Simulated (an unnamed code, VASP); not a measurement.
# AlRu in two plane-wave programs

One calculation is typed for both programs; each brings its own data sets. How far apart do they land? The cell is taken from a series of runs on this material, whose earlier steps may have relaxed, scaled, displaced or heated it; both programs get it as it stands.

Calculated with the unnamed code; plane waves, with VASP 6.6.1 beside it; PBEsol.

## (1) Set-up

Symmetry: Cmmm, No. 65, orthorhombic system. The conventional cell has a = 4.040 Å, b = 4.230 Å, c = 3.033 Å, α = 90.00°, β = 90.00°, γ = 90.00°. Nearest to Al lie 8 Ru at 2.53 to 2.60 Å. Nearest to Ru lie 8 Al at 2.53 to 2.60 Å. Farther neighbours are not listed.

## (2) the unnamed code: zone-centre phonons, PBEsol

The unnamed code runs on its PAW soft_1 files.

Second derivatives magnify differences that forces hide, and they need a tight electronic threshold.

The input, input.yaml:

```yaml
crystal:
  lattice:
    - [2.9239693197, -0.0670031294, 0.0]
    - [-0.0670031294, 2.9239693197, 0.0]
    - [0.0, 0.0, 3.0333847968]
  atoms:
    - { symbol: Al, position: [0.0, 0.0, 0.0] }
    - { symbol: Ru, position: [0.5, 0.5, 0.5] }
kpoints:
  mp_grid: { grid: [16, 16, 16] }
hamiltonian:
  xc: pbesol
  pseudopotentials: { kind: paw, paw: { folder: soft_1 }, xc_functional: pbe }
scf:
  occupations: { method: methfessel_paxton, width: 0.2 }
output:
  eigenvalues: true
phonons:
  method: dfpt
```

Started as:

```console
$ dft run input.yaml --threads 4 --pin off --max-ram 10240MiB --backend cpu --events-out ev --progress --plain --runs-dir out
```

Numbers of over 12 decimals in the logs are rounded to 6 here.

What it wrote:

```text
zone centre: on kpoints.mp_grid the ground state, and the responses unless they are solved on pairs of k-points, stand on 1170 of the mesh's 4096 k-points, reduced under 4 symmetry operations, with k and −k counted as one. Each operation leaves every solved displacement unchanged or reverses it
Engine: dft, x86_64-unknown-linux-gnu
Pseudopotentials: kind: paw
Pseudopotential: Al, paw, valence charge 3, recommended cutoff 420 eV (normal), soft_1/Al.paw
Pseudopotential: Ru, paw, valence charge 16, recommended cutoff 420 eV (normal), soft_1/Ru.paw
Functional definition: PBEsol
  exchange = pbesol_x
  correlation = pbesol_c
Crystal: 2 atoms, lattice volume = 25.921 Å³
Basis set: ecut = 420 eV, 479 PW (Γ), exchange–correlation on 40×40×48 points (8 copies of the dense FFT grid, shifted against one another)
Bands: 14, of which v1, the nominal top of the filled ones, is band 10 counted from 1 (9 counted from 0)
Symmetry: 8 space group operations
k-points: 1170 of 4096 (irreducible under 4 space group operations)
Non-local potential: Al, projectors of the file, l = 0: 2, l = 1: 2, l = 2: 1
Non-local potential: Ru, projectors of the file, l = 0: 3, l = 1: 2, l = 2: 2, l = 3: 1
PAW form: soft (Blöchl's): semilocal exchange-correlation on the pseudo side does not see the compensation charge
PAW frozen core: Al, regenerated for the run's functional, and the local potential with it (the file was generated under x = pbe(κ = 0.804, μ = 0.219515), c = pbe(β = 0.066725))
PAW frozen core: Ru, regenerated for the run's functional, and the local potential with it (the file was generated under x = pbe(κ = 0.804, μ = 0.219515), c = pbe(β = 0.066725))
PAW one-centre angular grid: Al, 110 points (default); XC on 64 Gauss nodes
PAW one-centre angular grid: Ru, 590 points (default); XC on 64 Gauss nodes
Initial density: superposition of atomic densities (chi_scale 0.1, normalization cell, long waves kept (reshape's long-wave potential 0.00 eV rms))
Initial wavefunctions: pseudopotential atomic-orbital guess
Functional: x = pbesol(κ = 0.804, μ = 0.123457), c = pbesol(β = 0.046)
SCF iter   1: F=—  HF=-6343.333002 eV  |F-HF|=—  |Δ(HF+E_count)|=         —  Δρ=1.17e-1  dr2=4.19e0  ethr=3.10e-3  ⟨swp⟩=4.9  Hψ=78741  notcnv=0
preconditioner: auto → none  [metal: Δε(μ)=0.002 eV  Ē_g=9.030 eV  σ=0.200 eV  W_gap=0.01  n_scr=6 (ndim 8)  ℏωp=24.2 eV  f_vac=0.000  D(μ)=1.41/eV (n_scr^D=18)  sad-step TF]
SCF iter   2: F=—  HF=-6342.673011 eV  |F-HF|=—  |Δ(HF+E_count)|=   6.60e-1  S|Δr|=    0.00e0  Δρ=6.97e-2  dr2=1.54e0  ethr=3.10e-3  ⟨swp⟩=2.9  Hψ=37879  notcnv=0  defer=78
SCF iter   3: F=—  HF=-6342.307956 eV  |F-HF|=—  |Δ(HF+E_count)|=   3.65e-1  S|Δr|=    0.00e0  Δρ=4.03e-3  dr2=4.24e-3  ethr=3.10e-3  ⟨swp⟩=2.1  Hψ=27547  notcnv=0  defer=78
SCF iter   4: F=—  HF=-6342.307421 eV  |F-HF|=—  |Δ(HF+E_count)|=   5.35e-4  S|Δr|=    0.00e0  Δρ=5.20e-4  dr2=2.77e-5  ethr=2.23e-5  ⟨swp⟩=1.4  Hψ=26865  notcnv=0  defer=78
SCF iter   5: F=—  HF=-6342.307430 eV  |F-HF|=—  |Δ(HF+E_count)|=   8.59e-6  S|Δr|=    0.00e0  Δρ=2.52e-4  dr2=1.37e-5  ethr=1.46e-7  ⟨swp⟩=2.0  Hψ=27390  notcnv=0  defer=78
SCF iter   6: F=—  HF=-6342.307425 eV  |F-HF|=—  |Δ(HF+E_count)|=   4.98e-6  S|Δr|=    0.00e0  Δρ=3.88e-5  dr2=1.74e-7  ethr=7.21e-8  ⟨swp⟩=2.8  Hψ=27060  notcnv=0  defer=78
SCF iter   7: F=—  HF=-6342.307421 eV  |F-HF|=—  |Δ(HF+E_count)|=   3.19e-6  S|Δr|=    0.00e0  Δρ=7.20e-6  dr2=8.44e-9  ethr=9.14e-10  ⟨swp⟩=2.2  Hψ=25942  notcnv=0  defer=78
SCF iter   8: F=—  HF=-6342.307421 eV  |F-HF|=—  |Δ(HF+E_count)|=   2.59e-9  S|Δr|=    0.00e0  Δρ=7.30e-7  dr2=5.79e-11  ethr=4.44e-11  ⟨swp⟩=2.7  Hψ=25042  notcnv=0  defer=78
SCF iter   9: F=-6342.307421 eV  HF=-6342.307421 eV  |F-HF|=9.09e-13  |Δ(HF+E_count)|=  2.46e-11  S|Δr|=    0.00e0  Δρ=1.04e-7  dr2=1.75e-12  ethr=1.00e-12  ⟨swp⟩=5.4  Hψ=66090  notcnv=0
the search or the solves at the SCF's close seem to have found levels that the self-consistency loop had missed (the run counts 1). By its estimate they hold under 1e-12 electrons; where the run keeps them, the occupations were computed again with them
SCF 1 converged in 9 iterations: F = -6342.307421 eV  dr2 = 1.75e-12
  greatest PAW one-centre occupation: 1.000 electrons in one spin orbital (limit 2), on the Ru atom at site 1 (counted from 0), in its partial waves of l = 0
DFPT response loops at Γ: preconditioner auto → Kerker (q_TF=auto, 2.591 Å⁻¹) (partly filled bands, converged f_vac=0.000); β = 1.00, the filter's whole step (`scf.mixing.beta` (0.50) is not read by the response loops under this deck's `scf.mixing.preconditioner`; to damp them name `kerker` or `kerker_dos`, under which they read `scf.mixing.beta`, and type it under 1.00, their step now; both keys bind the ground state too); Broyden in place of MSR1
SCF converged after 9 iterations
Stability not checked: this state was not tested for a lower state beside it, because cold or Methfessel-Paxton smearing, or corrected tetrahedra, fill the levels in a way that the test cannot read (fill_not_monotonic; see scf.lower_state_search)
Free energy (F): -6342.307421 eV
Harris-Foulkes:  -6342.307421 eV  (|F-HF|=9.09e-13)
Internal energy: -6342.306302 eV  (E = F + TS)
E sigma→0 (E₀):  -6342.307142 eV
Entropy (-TS):   -0.001119 eV (-0.560 meV/atom)
Fermi energy:    16.536838 eV
Step filling:    the computed levels leave a gap of 0.0000 eV = 0.0 smearing widths at the electron count; against every level under it full and every level over it empty, smearing changes F+E_penalty+E_count by -0.132 meV and its σ→0 estimate by +0.148 meV
--- Per-component energies (eV) ---
  E_band       = -112.929039
  E_kinetic    = 489.777096
  E_local      = -1782.733805  (includes V_loc(G=0)·N_el)
  E_nonlocal   = 427.718982
  E_hartree    = 646.218013
  E_xc         = -208.898239
  E_vxc        = -246.972642  (∫ρ·V_xc dr)
  E_paw        = -3898.766934  (= ΣΔE_a)
  E_vpaw       = -293.155300  (= ΣTr[D̂ρ^β])
  E_aug_tail   = 0.000647  (compensation charges beyond the density's cutoff)
  E_ewald      = -2015.894496
  E_core_change = 0.272436  (= ΣΔE_core)
  E_smearing   = -0.001119  (= −TS)
  E_closure    = -0.000000  (closes the sum)
  Σ components = -6342.307421   (vs F -6342.307421, Δ=0.00e0)
--- Band table (eV; the first three rows and the last of 1170) ---
  k-point 0: bands = [... 6 lower, 12.7673, 16.5240, 16.7595, 16.8534, 21.9932, 23.1125, 23.1711, 27.5892]
  k-point 1: bands = [... 6 lower, 12.7917, 16.4370, 16.6785, 16.8616, 21.6730, 23.2652, 23.3073, 27.4027]
  k-point 2: bands = [... 6 lower, 12.8625, 16.2052, 16.4618, 16.8847, 20.9227, 23.6900, 23.6934, 26.9100]
  k-point 1169: bands = [... 6 lower, 11.8205, 18.0755, 18.3611, 19.2156, 20.3967, 20.6525, 21.1868, 24.9244]
--- Phonons (Γ-DFPT): 4 representative perturbations + reference, on 1170 of 4096 k-points (Σ response iterations 12) ---
  k mesh reduced under 4 symmetry operations, with k and −k counted as one. Each operation leaves every solved displacement unchanged or reverses it
  ASR residual: 8.219e-5 → 0.000e0 eV/Å²; symmetrization residual: 2.372e-6 eV/Å²
  ASR residual per site (eV/Å²): 1.66e-5 8.22e-5
  Γ frequencies (cm⁻¹): 0.00 0.00 0.00 295.91 339.31 358.71
  non-analytic LO–TO correction: not included (Born effective charges unavailable; polar crystals: no LO–TO splitting at Γ)
```

The job ended after 30 s (4 threads of Intel Xeon Platinum 8488C (Sapphire Rapids), shared host; peak memory 1.4 GiB).

Reading the cycles: dr2 is the Hartree energy of the density residual (eV), the measure of convergence; HF is the Harris–Foulkes estimate of the energy, which meets the free energy F at convergence.

(Continued in part 2 of 2.)

[Lines on the potential files, build, host, timing and source positions are cut from VASP's logs without a mark.]

[Logs are printed without paths, hosts, clocks, repeated set-up lines and the standing remarks that a program may print on its own settings, such as how far it seeks lower states.]

[Hosts, paths, dates, database ids (printed as entryN), source tags and the programs' standing remarks are cut or masked in the printed files.]

[VASP runs that did not converge can be left out without a line of their own.]
